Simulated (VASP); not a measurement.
# A VASP study of EuS (PBEsol + U): structure first, properties next, part 2 of 3

Aim: relax EuS with PBEsol + U, compute its properties on that cell and hold them against experiment. Left out of this account: 1 further run (relaxation: a spoilt try). The start is a cell from a database of measured crystal structures.

VASP 6.6.1, plane waves and PAW; the level of theory is named at each step.

Still holding for the runs below: The magnetic order is the lowest of the few collinear ones that converged above; longer or canted patterns were not tried.

So far, gap on the k-mesh (eV): step 2 (magnetic order: ferromagnetic) 0.612; step 3 (magnetic order: antiferromagnetic, q = (0, 0, 1/2)) 1.10; step 6 (full relaxation (PBEsol + U)) 0.429; step 7 (second relaxation) 0.452; step 8 (density, ELF and potential (PBEsol + U)) 0.452.

The database entry behind the starting cell differs from later determinations by our own check (0.1 to 0.3 % short, probably kX units), so it need not match the best structure at ambient conditions.

## Step 9: Band structure (PBEsol + U)

The mesh alone shows little of the dispersion and can miss band extrema, so KPOINTS_OPT adds a path through the symmetry points after the self-consistent cycle.

The input, INCAR:

```
SYSTEM = EuS
PREC = Accurate
ENCUT = 450
EDIFF = 1E-06
NELM = 150
ISMEAR = 0
SIGMA = 0.05
LREAL = .FALSE.
ALGO = Normal
GGA = PS
NBANDS = 28
ISPIN = 2
MAGMOM = 6.739 -0.065
LDAU = .TRUE.
LDAUTYPE = 2
LDAUL = 3 -1
LDAUU = 7 0
LDAUJ = 0 0
LDAUPRINT = 1
LASPH = .TRUE.
LMAXMIX = 6
AMIX = 0.2
BMIX = 1E-04
AMIX_MAG = 0.8
BMIX_MAG = 1E-04
LORBIT = 11
LWAVE = .FALSE.
LCHARG = .FALSE.
KPAR = 4
```

The input, POSCAR:

```
EuS
1.0
    0.0000000000      2.9490004478      2.9490004478
    2.9490004478      0.0000000000      2.9490004478
    2.9490004478      2.9490004478      0.0000000000
Eu S
1 1
Direct
    0.0000000000      0.0000000000      0.0000000000
    0.5000000000      0.5000000000      0.5000000000
```

The input, KPOINTS:

```
Automatic mesh
0
Gamma
7 7 7
0 0 0
```

The input, KPOINTS_OPT:

```
Line mode
16
Line-mode
Reciprocal
  0.00000000   0.00000000   0.00000000 GAMMA
  0.50000000   0.00000000   0.50000000 X

  0.50000000   0.00000000   0.50000000 X
  0.50000000   0.25000000   0.75000000 W

  0.50000000   0.25000000   0.75000000 W
  0.37500000   0.37500000   0.75000000 K

  0.37500000   0.37500000   0.75000000 K
  0.00000000   0.00000000   0.00000000 GAMMA

  0.00000000   0.00000000   0.00000000 GAMMA
  0.50000000   0.50000000   0.50000000 L

  0.50000000   0.50000000   0.50000000 L
  0.62500000   0.25000000   0.62500000 U

  0.62500000   0.25000000   0.62500000 U
  0.50000000   0.25000000   0.75000000 W

  0.50000000   0.25000000   0.75000000 W
  0.50000000   0.50000000   0.50000000 L

  0.50000000   0.50000000   0.50000000 L
  0.37500000   0.37500000   0.75000000 K

  0.62500000   0.25000000   0.62500000 U
  0.50000000   0.00000000   0.50000000 X
```

Potentials, in the order of the species: Eu and S (PBE family, release 64).

On the command line:

```console
$ mpirun -np 4 vasp_std
```

The job ended after 69 s (4 MPI ranks of Intel Xeon 6975P-C (Granite Rapids), shared host; peak memory 0.95 GiB; 3.2 min of CPU time).

Spin-orbit coupling is off here; with elements this heavy it splits and shifts levels by tenths of an eV or more.

This step gave:

```yaml
scf_cycles: 16
bands: 28
fermi_energy: 3.367 eV
pressure: -0.1848 GPa
least_gap_on_mesh_and_path: 0.3726 eV
least_direct_gap_on_mesh_and_path: 0.7038 eV
conduction_bottom_at_k: 0.5, 0, 0.5
least_direct_gap_at_k: 0.5, 0, 0.5
```

Spin up. The electronic bands at the labelled points (eV, zero at the valence-band top; v1 is the highest filled band, c1 the lowest empty one):

| point | v4 | v3 | v2 | v1 | c1 | c2 | c3 | c4 |
| --- | --- | --- | --- | --- | --- | --- | --- | --- |
| Γ | -0.71 | 0.00 | 0.00 | 0.00 | 2.20 | 2.40 | 2.40 | 2.40 |
| 0.53 of the way | -0.76 | -0.70 | -0.31 | -0.31 | 1.12 | 3.59 | 3.96 | 4.89 |
| X | -0.76 | -0.73 | -0.33 | -0.33 | 0.37 | 4.57 | 4.67 | 6.13 |
| 0.47 of the way | -0.75 | -0.73 | -0.61 | -0.51 | 1.26 | 4.75 | 5.35 | 5.82 |
| W | -0.75 | -0.73 | -0.73 | -0.64 | 3.19 | 3.19 | 5.02 | 5.54 |
| 0.47 of the way | -0.74 | -0.73 | -0.73 | -0.61 | 2.36 | 4.18 | 5.22 | 5.64 |
| K | -0.75 | -0.74 | -0.72 | -0.57 | 1.95 | 5.10 | 5.55 | 5.64 |
| 0.47 of the way | -0.72 | -0.66 | -0.65 | -0.57 | 3.07 | 3.54 | 3.85 | 4.95 |
| Γ | -0.71 | 0.00 | 0.00 | 0.00 | 2.20 | 2.40 | 2.40 | 2.40 |
| 0.53 of the way | -0.70 | -0.61 | -0.57 | -0.57 | 2.78 | 3.59 | 3.59 | 4.69 |
| L | -0.74 | -0.74 | -0.71 | -0.70 | 4.17 | 4.72 | 5.21 | 5.21 |
| 0.47 of the way | -0.74 | -0.74 | -0.71 | -0.68 | 3.43 | 4.40 | 5.20 | 5.98 |
| U | -0.75 | -0.74 | -0.72 | -0.57 | 1.95 | 5.10 | 5.55 | 5.64 |
| 0.47 of the way | -0.74 | -0.74 | -0.73 | -0.61 | 2.27 | 4.33 | 5.28 | 5.66 |
| W | -0.75 | -0.73 | -0.73 | -0.64 | 3.19 | 3.19 | 5.02 | 5.54 |
| 0.47 of the way | -0.75 | -0.73 | -0.71 | -0.67 | 3.44 | 3.72 | 5.68 | 5.96 |
| L | -0.74 | -0.74 | -0.71 | -0.70 | 4.17 | 4.72 | 5.21 | 5.21 |
| 0.53 of the way | -0.74 | -0.74 | -0.71 | -0.67 | 3.24 | 4.41 | 5.22 | 5.99 |
| K | -0.75 | -0.74 | -0.72 | -0.57 | 1.95 | 5.10 | 5.55 | 5.64 |
| jump to U | -0.75 | -0.74 | -0.72 | -0.57 | 1.95 | 5.10 | 5.55 | 5.64 |
| 0.53 of the way | -0.76 | -0.73 | -0.55 | -0.41 | 0.86 | 4.94 | 5.08 | 5.98 |
| X | -0.76 | -0.73 | -0.33 | -0.33 | 0.37 | 4.57 | 4.67 | 6.13 |

Of the projections kept (Eu, S), the largest for each band there; the rest of the weight can lie on other orbitals:

| point | v4 | v3 | v2 | v1 | c1 | c2 | c3 | c4 |
| --- | --- | --- | --- | --- | --- | --- | --- | --- |
| Γ | Eu 1.00 | Eu 0.77 | Eu 0.77 | Eu 0.77 | S 0.63 | Eu 1.00 | Eu 1.00 | Eu 1.00 |
| X | Eu 1.00 | Eu 1.00 | Eu 0.89 | Eu 0.89 | Eu 1.00 | Eu 1.00 | Eu 0.78 | Eu 0.90 |
| W | Eu 1.00 | Eu 1.00 | Eu 1.00 | Eu 0.98 | Eu 0.76 | Eu 0.76 | Eu 0.99 | Eu 0.87 |
| K | Eu 1.00 | Eu 1.00 | Eu 1.00 | Eu 0.96 | Eu 0.83 | Eu 0.75 | Eu 0.92 | Eu 1.00 |
| Γ | Eu 1.00 | Eu 0.77 | Eu 0.77 | Eu 0.77 | S 0.63 | Eu 1.00 | Eu 1.00 | Eu 1.00 |
| L | Eu 1.00 | Eu 1.00 | Eu 1.00 | Eu 1.00 | Eu 0.73 | Eu 0.71 | Eu 0.94 | Eu 0.94 |

Spin down. The electronic bands at the labelled points (eV, zero at the valence-band top; v1 is the highest filled band, c1 the lowest empty one):

| point | v3 | v2 | v1 | c1 | c2 | c3 | c4 |
| --- | --- | --- | --- | --- | --- | --- | --- |
| Γ | -1.33 | -1.33 | -1.33 | 2.63 | 3.04 | 3.04 | 3.04 |
| 0.53 of the way | -3.13 | -1.65 | -1.65 | 1.61 | 4.08 | 4.71 | 5.57 |
| X | -2.51 | -1.69 | -1.69 | 0.89 | 5.26 | 5.40 | 7.06 |
| 0.47 of the way | -2.49 | -2.24 | -1.95 | 1.61 | 5.46 | 5.97 | 6.51 |
| W | -2.81 | -2.33 | -2.33 | 3.56 | 3.56 | 5.72 | 6.37 |
| 0.47 of the way | -2.79 | -2.42 | -2.22 | 2.71 | 4.62 | 5.89 | 6.47 |
| K | -2.78 | -2.45 | -2.16 | 2.32 | 5.59 | 6.25 | 6.53 |
| 0.47 of the way | -3.36 | -2.41 | -1.96 | 3.37 | 4.17 | 4.41 | 5.70 |
| Γ | -1.33 | -1.33 | -1.33 | 2.63 | 3.04 | 3.04 | 3.04 |
| 0.53 of the way | -3.08 | -2.13 | -2.13 | 3.18 | 4.22 | 4.22 | 5.07 |
| L | -4.08 | -2.60 | -2.60 | 4.35 | 5.38 | 6.17 | 6.17 |
| 0.47 of the way | -3.68 | -2.51 | -2.48 | 3.82 | 4.87 | 6.04 | 6.68 |
| U | -2.78 | -2.45 | -2.16 | 2.32 | 5.59 | 6.25 | 6.53 |
| 0.47 of the way | -2.79 | -2.42 | -2.21 | 2.62 | 4.78 | 5.95 | 6.49 |
| W | -2.81 | -2.33 | -2.33 | 3.56 | 3.56 | 5.72 | 6.37 |
| 0.47 of the way | -3.44 | -2.45 | -2.42 | 3.83 | 4.19 | 6.61 | 6.66 |
| L | -4.08 | -2.60 | -2.60 | 4.35 | 5.38 | 6.17 | 6.17 |
| 0.53 of the way | -3.57 | -2.49 | -2.45 | 3.64 | 4.87 | 6.05 | 6.68 |
| K | -2.78 | -2.45 | -2.16 | 2.32 | 5.59 | 6.25 | 6.53 |
| jump to U | -2.78 | -2.45 | -2.16 | 2.32 | 5.59 | 6.25 | 6.53 |
| 0.53 of the way | -2.50 | -2.03 | -1.82 | 1.26 | 5.65 | 5.76 | 6.75 |
| X | -2.51 | -1.69 | -1.69 | 0.89 | 5.26 | 5.40 | 7.06 |

Of the projections kept (Eu, S), the largest for each band there; the rest of the weight can lie on other orbitals:

| point | v3 | v2 | v1 | c1 | c2 | c3 | c4 |
| --- | --- | --- | --- | --- | --- | --- | --- |
| Γ | S 0.95 | S 0.95 | S 0.95 | S 0.68 | Eu 1.00 | Eu 1.00 | Eu 1.00 |
| X | S 0.81 | S 0.90 | S 0.90 | Eu 1.00 | Eu 0.73 | Eu 1.00 | Eu 0.87 |
| W | S 0.87 | S 0.82 | S 0.82 | Eu 0.72 | Eu 0.72 | Eu 0.98 | Eu 0.85 |
| K | S 0.85 | S 0.81 | S 0.87 | Eu 0.80 | Eu 0.67 | Eu 0.90 | Eu 1.00 |
| Γ | S 0.95 | S 0.95 | S 0.95 | S 0.68 | Eu 1.00 | Eu 1.00 | Eu 1.00 |
| L | S 0.84 | S 0.85 | S 0.85 | Eu 0.76 | Eu 0.63 | Eu 0.92 | Eu 0.92 |

The path lowers the gap by 0.08 eV against the mesh alone, so a band edge lies off the mesh.

## Step 10: Total and projected DOS (PBEsol + U)

Here the states are counted by energy and projected on the atoms. The mesh is finer than in the run before.

Edit INCAR of step 9 so:

```diff
@@ -5,3 +5,3 @@
 NELM = 150
-ISMEAR = 0
+ISMEAR = -5
 SIGMA = 0.05
@@ -29 +29,2 @@
 KPAR = 4
+NEDOS = 2001
```

POSCAR is that of step 9.

The input, KPOINTS:

```
Automatic mesh
0
Gamma
10 10 10
0 0 0
```

On the command line:

```console
$ mpirun -np 4 vasp_std
```

The job ended after 28 s (4 MPI ranks; peak memory 0.99 GiB; 93 s of CPU time).

This step gave:

- irreducible k-points: 47
- Fermi energy: 3.162 eV
- pressure: -0.1835 GPa
- conduction bottom at k: 0.5, 0.5, 0
- least direct gap at k: 0.5, 0.5, 0
- gap on the k-mesh: 0.3730 eV
- least direct gap on the k-mesh: 0.7039 eV

The density of states has structure finer than the step of the table below, so its rows give means over 1 eV, whole bins alone (the curve runs from -12.0 to 8.25 eV). Peaks (eV: height): total up -2.6: 4.86, -0.7: 37.4; total down -11.6: 2.11, -2.4: 3.86, 5.7: 1.71, 7.2: 1.35; Eu f up -0.7: 36.4; S p up -3.4: 0.394, -2.6: 1.92; S p down -3.2: 0.413, -2.4: 1.63.

States under -12.0 eV and over 8.2 eV are left out. The density of states by energy, zero at the valence-band top; means over each step; 7 of 10 lines; values in states/eV/cell:

| energy (eV) | total up | total down | Eu f up | S p up | S p down | Eu d down | Eu p down |
| --- | --- | --- | --- | --- | --- | --- | --- |
| -11 | 0.107 | 0.342 | 2.7e-4 | 1.8e-5 | 1.3e-4 | 0.00132 | 0.0341 |
| -10 | 0 | 0 | 0 | 0 | 0 | 0 | 0 |
| -9 | 0 | 0 | 0 | 0 | 0 | 0 | 0 |
| -8 | 0 | 0 | 0 | 0 | 0 | 0 | 0 |
| -7 | 0 | 0 | 0 | 0 | 0 | 0 | 0 |
| -6 | 0 | 0 | 0 | 0 | 0 | 0 | 0 |
| -5 | 0 | 0 | 0 | 0 | 0 | 0 | 0 |
| -4 | 0.416 | 0.208 | 0.00452 | 0.133 | 0.0694 | 0.00518 | 0.00185 |
| -3 | 1.50 | 0.946 | 0.0461 | 0.563 | 0.358 | 0.0299 | 0.0208 |
| -2 | 1.09 | 1.83 | 0.131 | 0.416 | 0.806 | 0.0650 | 0.0533 |
| -1 | 6.52 | 0.0178 | 6.24 | 0.0423 | 0.00907 | 2.0e-4 | 2.8e-4 |
| 0 | 0.498 | 0 | 0.407 | 0.0385 | 0 | 0 | 0 |
| 1 | 0.122 | 0.0491 | 0.00598 | 0.00548 | 0.00119 | 0.0108 | 0 |
| 2 | 0.366 | 0.248 | 0.0146 | 0.0196 | 0.0101 | 0.0551 | 2.5e-4 |
| 3 | 0.645 | 0.550 | 0.0181 | 0.0350 | 0.0272 | 0.117 | 0.00340 |
| 4 | 0.957 | 0.630 | 0.0139 | 0.0532 | 0.0300 | 0.137 | 0.00740 |
| 5 | 1.61 | 1.15 | 0.0135 | 0.0948 | 0.0788 | 0.293 | 0.0132 |
| 6 | 1.28 | 1.40 | 0.00797 | 0.0547 | 0.0678 | 0.467 | 0.0149 |
| 7 | 0.580 | 1.19 | 0.00525 | 0.0485 | 0.0446 | 0.439 | 0.0243 |

The gap on this mesh is 0.37 eV. In the top eV of the valence band the largest shares in the PAW spheres are Eu f 95 %. The rest lies in smaller channels or between the spheres.

## Step 11: Volume scan with PBEsol + U, volume scale 0.94

An equation of state needs energies on both sides of the minimum, all on one mesh and cutoff.

Edit INCAR of step 10 so:

```diff
@@ -5,3 +5,3 @@
 NELM = 150
-ISMEAR = -5
+ISMEAR = 0
 SIGMA = 0.05
@@ -10,3 +10,3 @@
 GGA = PS
-NBANDS = 28
+NBANDS = 22
 ISPIN = 2
@@ -29,2 +29,2 @@
 KPAR = 4
-NEDOS = 2001
+ISIF = 2
```

The input, POSCAR:

```
EuS
1.0
    0.0000000000      2.8887998733      2.8887998733
    2.8887998733      0.0000000000      2.8887998733
    2.8887998733      2.8887998733      0.0000000000
Eu S
1 1
Direct
    0.0000000000      0.0000000000      0.0000000000
    0.5000000000      0.5000000000      0.5000000000
```

The input, KPOINTS:

```
Automatic mesh
0
Gamma
7 7 7
0 0 0
```

On the command line:

```console
$ mpirun -np 4 vasp_std
```

Run time: 12 s. Hardware: 4 MPI ranks; peak memory 0.74 GiB; 40 s of CPU time.

The scan keeps the cell's shape and the fractional positions fixed.

This step gave:

* SCF cycles: 17
* bands: 22
* irreducible k-points: 20
* free energy (TOTEN): -19.56 eV
* energy at zero smearing: -19.56 eV
* Fermi energy: 3.742 eV
* pressure: 3.528 GPa
* conduction bottom at k: 0.4286, 0.4286, 0
* least direct gap at k: 0.4286, 0.4286, 0
* gap on the k-mesh: 0.1110 eV
* least direct gap on the k-mesh: 0.4678 eV

The pressure here is 3.53 GPa.

## Step 12: Volume scan with PBEsol + U, volume scale 0.96

INCAR is that of step 11.

The input, POSCAR:

```
EuS
1.0
    0.0000000000      2.9091442046      2.9091442046
    2.9091442046      0.0000000000      2.9091442046
    2.9091442046      2.9091442046      0.0000000000
Eu S
1 1
Direct
    0.0000000000      0.0000000000      0.0000000000
    0.5000000000      0.5000000000      0.5000000000
```

KPOINTS is that of step 11.

On the command line:

```console
$ mpirun -np 4 vasp_std
```

Elapsed: 11 s, on 4 MPI ranks; peak memory 0.75 GiB.

This step gave:

```yaml
scf_cycles: 15
free_energy_toten: -19.58 eV
fermi_energy: 3.617 eV
pressure: 2.205 GPa
gap_on_the_k_mesh: 0.2267 eV
least_direct_gap_on_the_k_mesh: 0.5743 eV
```

The pressure falls from 3.53 to 2.21 GPa.

The run ends at a pressure of 2.21 GPa.

## Step 13: Volume scan with PBEsol + U, volume scale 0.98

INCAR is that of step 12.

The input, POSCAR:

```
EuS
1.0
    0.0000000000      2.9292079021      2.9292079021
    2.9292079021      0.0000000000      2.9292079021
    2.9292079021      2.9292079021      0.0000000000
Eu S
1 1
Direct
    0.0000000000      0.0000000000      0.0000000000
    0.5000000000      0.5000000000      0.5000000000
```

KPOINTS is that of step 12.

On the command line:

```console
$ mpirun -np 4 vasp_std
```

Wall time 15 s (4 MPI ranks); peak memory 0.8 GiB.

The pressure falls from 2.21 to 0.93 GPa.

The run ends at a pressure of 0.93 GPa.

## Step 14: Volume scan with PBEsol + U, volume scale 1

INCAR is that of step 13.

The input, POSCAR:

```
EuS
1.0
    0.0000000000      2.9490004478      2.9490004478
    2.9490004478      0.0000000000      2.9490004478
    2.9490004478      2.9490004478      0.0000000000
Eu S
1 1
Direct
    0.0000000000      0.0000000000      0.0000000000
    0.5000000000      0.5000000000      0.5000000000
```

KPOINTS is that of step 13.

On the command line:

```console
$ mpirun -np 4 vasp_std
```

It took 14 s on 4 MPI ranks; peak memory 0.76 GiB.

The pressure falls from 0.93 to -0.14 GPa, so it vanishes between these two volumes.

## Step 15: Volume scan with PBEsol + U, volume scale 1.02

INCAR is that of step 14.

The input, POSCAR:

```
EuS
1.0
    0.0000000000      2.9685308213      2.9685308213
    2.9685308213      0.0000000000      2.9685308213
    2.9685308213      2.9685308213      0.0000000000
Eu S
1 1
Direct
    0.0000000000      0.0000000000      0.0000000000
    0.5000000000      0.5000000000      0.5000000000
```

KPOINTS is that of step 14.

On the command line:

```console
$ mpirun -np 4 vasp_std
```

Elapsed: 13 s, on 4 MPI ranks; peak memory 0.8 GiB; 44 s of CPU time.

The pressure falls from -0.14 to -1.20 GPa.

The run ends at a pressure of -1.20 GPa.

## Step 16: Volume scan with PBEsol + U, volume scale 1.04

INCAR is that of step 15.

The input, POSCAR:

```
EuS
1.0
    0.0000000000      2.9878075356      2.9878075356
    2.9878075356      0.0000000000      2.9878075356
    2.9878075356      2.9878075356      0.0000000000
Eu S
1 1
Direct
    0.0000000000      0.0000000000      0.0000000000
    0.5000000000      0.5000000000      0.5000000000
```

KPOINTS is that of step 15.

On the command line:

```console
$ mpirun -np 4 vasp_std
```

Elapsed: 14 s, on 4 MPI ranks; peak memory 0.8 GiB.

The pressure falls from -1.20 to -2.12 GPa.

The run ends at a pressure of -2.12 GPa.

## Step 17: Volume scan with PBEsol + U, volume scale 1.06

A prediction first. A parabola through the 6 pressures of evenly scaled cells so far, P = -0.16 -53.7 t +97 t² GPa with t = ln(V/V₁) and V₁ the volume at scale 1, gives -2.97 GPa at t = +0.0583.

INCAR is that of step 16.

The input, POSCAR:

```
EuS
1.0
    0.0000000000      3.0068386699      3.0068386699
    3.0068386699      0.0000000000      3.0068386699
    3.0068386699      3.0068386699      0.0000000000
Eu S
1 1
Direct
    0.0000000000      0.0000000000      0.0000000000
    0.5000000000      0.5000000000      0.5000000000
```

KPOINTS is that of step 16.

On the command line:

```console
$ mpirun -np 4 vasp_std
```

Run time: 16 s. Hardware: 4 MPI ranks; peak memory 0.82 GiB.

The pressure falls from -2.12 to -2.91 GPa. The parabola predicted -2.97 GPa, -0.06 GPa off.

(Part 2 of 3 ends here.)

[Lines on the potential files, build, host, timing and source positions are cut from VASP's logs without a mark.]

[Logs are printed without paths, hosts, clocks, repeated set-up lines and the standing remarks that a program may print on its own settings, such as how far it seeks lower states.]

[Hosts, paths, dates, database ids (printed as entryN), source tags and the programs' standing remarks are cut or masked in the printed files.]

[A measured line is paired with the nearest computed mode of its activity, which favours agreement.]

[In band tables of VASP the shares of atoms and orbitals are scaled to a sum of 1 inside the atoms' spheres.]
